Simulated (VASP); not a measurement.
# NaLaS2 (P4/mmm) in VASP: further runs, part 3 of 4

VASP 6.6.1. The steps go on from the part before.

## (4) Single point, r2SCAN

Input file POSCAR:

```
NaLaS2
1.0
    4.2019700000      0.0000000000      0.0000000000
    0.0000000000      4.2019700000      0.0000000000
    0.0000000000      0.0000000000      5.6556110000
Na La S
1 1 2
Direct
    0.0000000000      0.0000000000      0.0000000000
    0.5000000000      0.5000000000      0.5000000000
    0.0000000000      0.0000000000      0.5000000000
    0.5000000000      0.5000000000      0.0000000000
```

Input file INCAR.step1:

```
SYSTEM = NaLaS2
PREC     = Accurate       ! precision mode
ENCUT    = 520            ! plane-wave cutoff, eV
ISMEAR   = 0              ! smearing method
SIGMA    = 0.01           ! smearing width, eV
LREAL    = .FALSE.        ! projectors in reciprocal space
LASPH    = .TRUE.         ! aspherical terms in the spheres
NELM     = 80             ! most SCF steps
NBANDS   = 23             ! bands
GGA      = PE             ! functional
ALGO     = Normal         ! electronic algorithm
EDIFF    = 1E-4           ! SCF threshold, eV
LWAVE    = .TRUE.         ! write WAVECAR
LCHARG   = .FALSE.        ! write CHGCAR
```

Input file INCAR.step2:

```
SYSTEM = NaLaS2
PREC     = Accurate       ! precision mode
ENCUT    = 520            ! plane-wave cutoff, eV
EDIFF    = 1E-7           ! SCF threshold, eV
ISMEAR   = 0              ! smearing method
SIGMA    = 0.01           ! smearing width, eV
LREAL    = .FALSE.        ! projectors in reciprocal space
LASPH    = .TRUE.         ! aspherical terms in the spheres
NELM     = 80             ! most SCF steps
ALGO     = Normal         ! electronic algorithm
ISIF     = 2              ! what is computed and relaxed
LWAVE    = .FALSE.        ! write WAVECAR
LCHARG   = .FALSE.        ! write CHGCAR
METAGGA  = R2SCAN         ! meta-GGA
LMIXTAU  = .TRUE.       
NBANDS   = 23             ! bands
ISTART   = 1
```

Input file KPOINTS:

```
regular mesh
0
G
  3 3 3
  0 0 0
```

Potentials or basis: VASP PAW PBE potentials, release 64 (Na_pv, La, S).

Run with:

```sh
cat potpaw_PBE.64/Na_pv/POTCAR potpaw_PBE.64/La/POTCAR potpaw_PBE.64/S/POTCAR > POTCAR
cp INCAR.step1 INCAR
mpirun -np 1 vasp_std > vasp.out
cp INCAR.step2 INCAR
mpirun -np 1 vasp_std > vasp.out
```

OUTCAR:

```text
SYSTEM = NaLaS2
   PREC = Accurate
   ENCUT = 520
   EDIFF = 1E-7
   ISMEAR = 0
   LREAL = .FALSE.
   LASPH = .TRUE.
   NELM = 80
   ISIF = 2
   METAGGA = R2SCAN
   ISTART = 1

 ion  position               nearest neighbor table
   1  0.000  0.000  0.000-
   2  0.500  0.500  0.500-   4 2.83   4 2.83   3 2.97   3 2.97   3 2.97   3 2.97
   3  0.000  0.000  0.500-   2 2.97   2 2.97   2 2.97   2 2.97
   4  0.500  0.500  0.000-   2 2.83   2 2.83

  LATTYP: Found a simple tetragonal cell.
 ALAT       =     4.2019700000
 C/A-ratio  =     1.3459427364

  Lattice vectors:

 A1 = (   4.2019700000,   0.0000000000,   0.0000000000)
 A2 = (   0.0000000000,   4.2019700000,   0.0000000000)
 A3 = (   0.0000000000,   0.0000000000,   5.6556110000)

Analysis of symmetry for initial positions (statically):
=====================================================================
 Subroutine PRICEL returns:
 Original cell was already a primitive cell.

 Routine SETGRP: Setting up the symmetry group for a
 simple tetragonal supercell.

 Subroutine GETGRP returns: Found 16 space group operations
 (whereof 16 operations were pure point group operations)
 out of a pool of 16 trial point group operations.

The static configuration has the point symmetry D_4h.

Analysis of symmetry for dynamics (positions and initial velocities):
=====================================================================
 Subroutine PRICEL returns:
 Original cell was already a primitive cell.

 Routine SETGRP: Setting up the symmetry group for a
 simple tetragonal supercell.

 Subroutine GETGRP returns: Found 16 space group operations
 (whereof 16 operations were pure point group operations)
 out of a pool of 16 trial point group operations.

The dynamic configuration has the point symmetry D_4h.

 Subroutine INISYM returns: Found 16 space group operations
 (whereof 16 operations are pure point group operations),
 and found     1 'primitive' translations

----------------------------------------------------------------------------------------

                                     Primitive cell

  volume of cell :      99.8586

  direct lattice vectors                    reciprocal lattice vectors
     4.201970000  0.000000000  0.000000000     0.237983612  0.000000000  0.000000000
     0.000000000  4.201970000  0.000000000     0.000000000  0.237983612  0.000000000
     0.000000000  0.000000000  5.655611000     0.000000000  0.000000000  0.176815555

  length of vectors
     4.201970000  4.201970000  5.655611000     0.237983612  0.237983612  0.176815555

  position of ions in fractional coordinates (direct lattice)
     0.000000000  0.000000000  0.000000000
     0.500000000  0.500000000  0.500000000
     0.000000000  0.000000000  0.500000000
     0.500000000  0.500000000  0.000000000

  ion indices of the primitive-cell ions
   primitive index   ion index
                 1           1
                 2           2
                 3           3
                 4           4

----------------------------------------------------------------------------------------

 KPOINTS: regular mesh

Automatic generation of k-mesh.
 Grid dimensions read from file:
 generate k-points for:    3    3    3

 Generating k-lattice:

  Cartesian coordinates                     Fractional coordinates (reciprocal lattice)
     0.079327871  0.000000000  0.000000000     0.333333333  0.000000000  0.000000000
     0.000000000  0.079327871  0.000000000     0.000000000  0.333333333  0.000000000
     0.000000000  0.000000000  0.058938518     0.000000000  0.000000000  0.333333333

  Length of vectors
     0.079327871  0.079327871  0.058938518

  Shift w.r.t. Gamma in fractional coordinates (k-lattice)
     0.000000000  0.000000000  0.000000000

 Subroutine IBZKPT returns following result:
 ===========================================

 Found      6 irreducible k-points:

 Following reciprocal coordinates:
            Coordinates               Weight
  0.000000  0.000000  0.000000      1.000000
  0.333333  0.000000  0.000000      4.000000
  0.333333  0.333333  0.000000      4.000000
  0.000000  0.000000  0.333333      2.000000
  0.333333  0.000000  0.333333      8.000000
  0.333333  0.333333  0.333333      8.000000
   k-points           NKPTS =      6   k-points in BZ     NKDIM =      6   number of bands    NBANDS=     23
   number of dos      NEDOS =    301   number of ions     NIONS =      4
   total plane-waves  NPLWV =  43008
   dimension x,y,z NGX =    32 NGY =   32 NGZ =   42
   dimension x,y,z NGXF=    64 NGYF=   64 NGZF=   84
   ions per type =               1   1   2
   NGX,Y,Z   is equivalent  to a cutoff of  12.66, 12.66, 12.35 a.u.
   NGXF,Y,Z  is equivalent  to a cutoff of  25.32, 25.32, 24.69 a.u.
 SYSTEM =  NaLaS2
   PREC   = accura    normal or accurate (medium, high low for compatibility)
   ISTART =      1    job   : 0-new  1-cont  2-samecut
   ICHARG =      0    charge: 1-file 2-atom 10-const
   ISPIN  =      1    spin polarized calculation?
   LNONCOLLINEAR =      F non collinear calculations
   LSORBIT =      F    spin-orbit coupling
   LASPH  =      T    aspherical Exc in radial PAW
   ENCUT  =  520.0 eV  38.22 Ry    6.18 a.u.   7.81  7.81 10.52*2*pi/ulx,y,z
   NELM   =     80;   NELMIN=  2; NELMDL=  0     # of ELM steps
   EDIFF  = 0.1E-06   stopping-criterion for ELM
   LREAL  =      F    real-space projection
   EDIFFG = 0.1E-05   stopping-criterion for IOM
   NSW    =      0    number of steps for IOM
   IBRION =     -1    ionic relax: 0-MD 1-quasi-New 2-CG
   NFREE  =      0    steps in history (QN), initial steepest desc. (CG)
   ISIF   =      2    stress and relaxation
   ISYM   =      2    0-nonsym 1-usesym 2-fastsym
   POTIM  = 0.5000    time-step for ionic-motion
   TEBEG  =    0.0;   TEEND  =   0.0 temperature during run
   PSTRESS=    0.0 pullay stress
   NELECT =      30.0000    total number of electrons
   NUPDOWN=      -1.0000    fix difference up-down
   EMIN   =  10.00;   EMAX   =-10.00  energy-range for DOS
   EFERMI =   0.00;   METHOD = LEGACY
   ISMEAR =     0;   SIGMA  =   0.01  broadening in eV -4-tet -1-fermi 0-gaus
   EFERMI_NEDOS =   21; number of points for ismear=-14 and -15
   IALGO  =     38    algorithm
   IMIX   =      4    mixing-type and parameters
     AMIX     =   0.40;   BMIX     =  1.00
     AMIX_MAG =   1.60;   BMIX_MAG =  1.00
  volume/ion in A,a.u.               =      24.96       168.47
  Fermi-wavevector in a.u.,A,eV,Ry     =   1.096445  2.071980 16.356804  1.202191
  Thomas-Fermi vector in A             =   2.232787
   LORBIT       =      0    0 simple, 1 ext, 2 COOP (PROOUT), +10 PAW based schemes
   METAGGA = R2SCAN    functional components
   LHFCALC =     F    Hartree Fock is set to
   AEXX    =    0.0000 exact exchange contribution
   IVDW    =     0    specifies the selected vdW correction
   LEPSILON=     F    determine dielectric tensor
   LRPA    =     F    only Hartree local field effects (RPA)
 non-spin polarized calculation
 Gauss-broadening in eV      SIGMA  =   0.01
  energy-cutoff  :      520.00
  volume of cell :       99.86
 maximum number of plane-waves:      2703
 NGX is ok and might be reduce to    32
   NGX = 15   NGY = 15   NGZ = 21

 number of electron      30.0000000 magnetization

 Free energy of the ion-electron system (eV)
  ---------------------------------------------------
  ext. energy  EPLUGINS =         0.00000000
  ---------------------------------------------------
  free energy    TOTEN  =       -57.55212164 eV

  energy without entropy =      -57.55212164  energy(sigma->0) =      -57.55212164

 E-fermi :   3.6238     XC(G=0):  -9.4837

 val. band max:        3.5036499818   @ k =   0.3333   0.0000   0.0000
 cond. band min:       4.6494750337   @ k =   0.0000   0.0000   0.0000
 fundamental gap:      1.1458250519
 Fermi energy:         3.6237991306

 k-point     1 :       0.0000    0.0000    0.0000
  band No.  band energies     occupation
      1     -29.2076      2.00000
      2     -19.3982      2.00000
      3     -19.3637      2.00000
      4     -19.3637      2.00000
      5     -12.4911      2.00000
      6     -12.4593      2.00000
[... 145 lines left out ...]
     22       7.4056      0.00000
     23       7.8443      0.00000

------------------------ aborting loop because EDIFF is reached ----------------------------------------

  FORCE on cell =-STRESS in cart. coord.  units (eV):
  Direction    XX          YY          ZZ          XY          YZ          ZX
  --------------------------------------------------------------------------------------
  -------------------------------------------------------------------------------------
  Total       -0.0709520     -0.0709520     -0.2191454      0.0000000      0.0000000      0.0000000
  in kB       -1.1383867     -1.1383867     -3.5160698      0.0000000      0.0000000      0.0000000
  external PRESSURE =      -1.9309477 kB  Pullay stress =       0.0000000 kB

 VOLUME and BASIS-vectors are now :
 -----------------------------------------------------------------------------
  energy-cutoff  :      520.00
  volume of cell :       99.86
      direct lattice vectors                 reciprocal lattice vectors
     4.201970000  0.000000000  0.000000000     0.237983612  0.000000000  0.000000000
     0.000000000  4.201970000  0.000000000     0.000000000  0.237983612  0.000000000
     0.000000000  0.000000000  5.655611000     0.000000000  0.000000000  0.176815555

 POSITION                                       TOTAL-FORCE (eV/Angst)
 -----------------------------------------------------------------------------------
      0.00000      0.00000      0.00000         0.000000      0.000000      0.000000
      2.10099      2.10099      2.82781         0.000000      0.000000      0.000000
      0.00000      0.00000      2.82781         0.000000      0.000000      0.000000
      2.10099      2.10099      0.00000         0.000000      0.000000      0.000000
 -----------------------------------------------------------------------------------
    total drift:                                0.000000      0.000000      0.000000

  FREE ENERGIE OF THE ION-ELECTRON SYSTEM (eV)
  ---------------------------------------------------
  free  energy   TOTEN  =       -57.5521216440 eV

  energy  without entropy=      -57.5521216440  energy(sigma->0) =      -57.55212164
```

Wall time 90 s (1 thread of Intel Xeon Platinum 8259CL at 2.50GHz (Skylake/Cascade Lake), shared host); peak memory 0.22 GiB.

Results:

| Item | Value |
| --- | --- |
| Free energy | -57.5521 eV |
| Pressure | -0.2 GPa |
| Band gap on the k mesh | 1.15 eV, indirect (least direct gap 1.17 eV) |

Levels at points of the mesh, in eV from the valence-band top:
```tsv
k point	band 13	band 14	band 15	band 16	band 17	band 18
(0.00, 0.00, 0.00)	-0.09	-0.02	-0.02	1.15	3.60	3.75
```

Caveat: the k mesh is coarse (spacing up to 0.50 Å⁻¹), so the values aren't converged; the PAW data sets were made with another functional, which shifts forces and pressure a little; spin-orbit coupling is left out, which moves the levels of the heavy elements; an odd mesh through Γ misses points on the zone boundary, where band edges often lie.

(Part 3 of 4 ends here.)
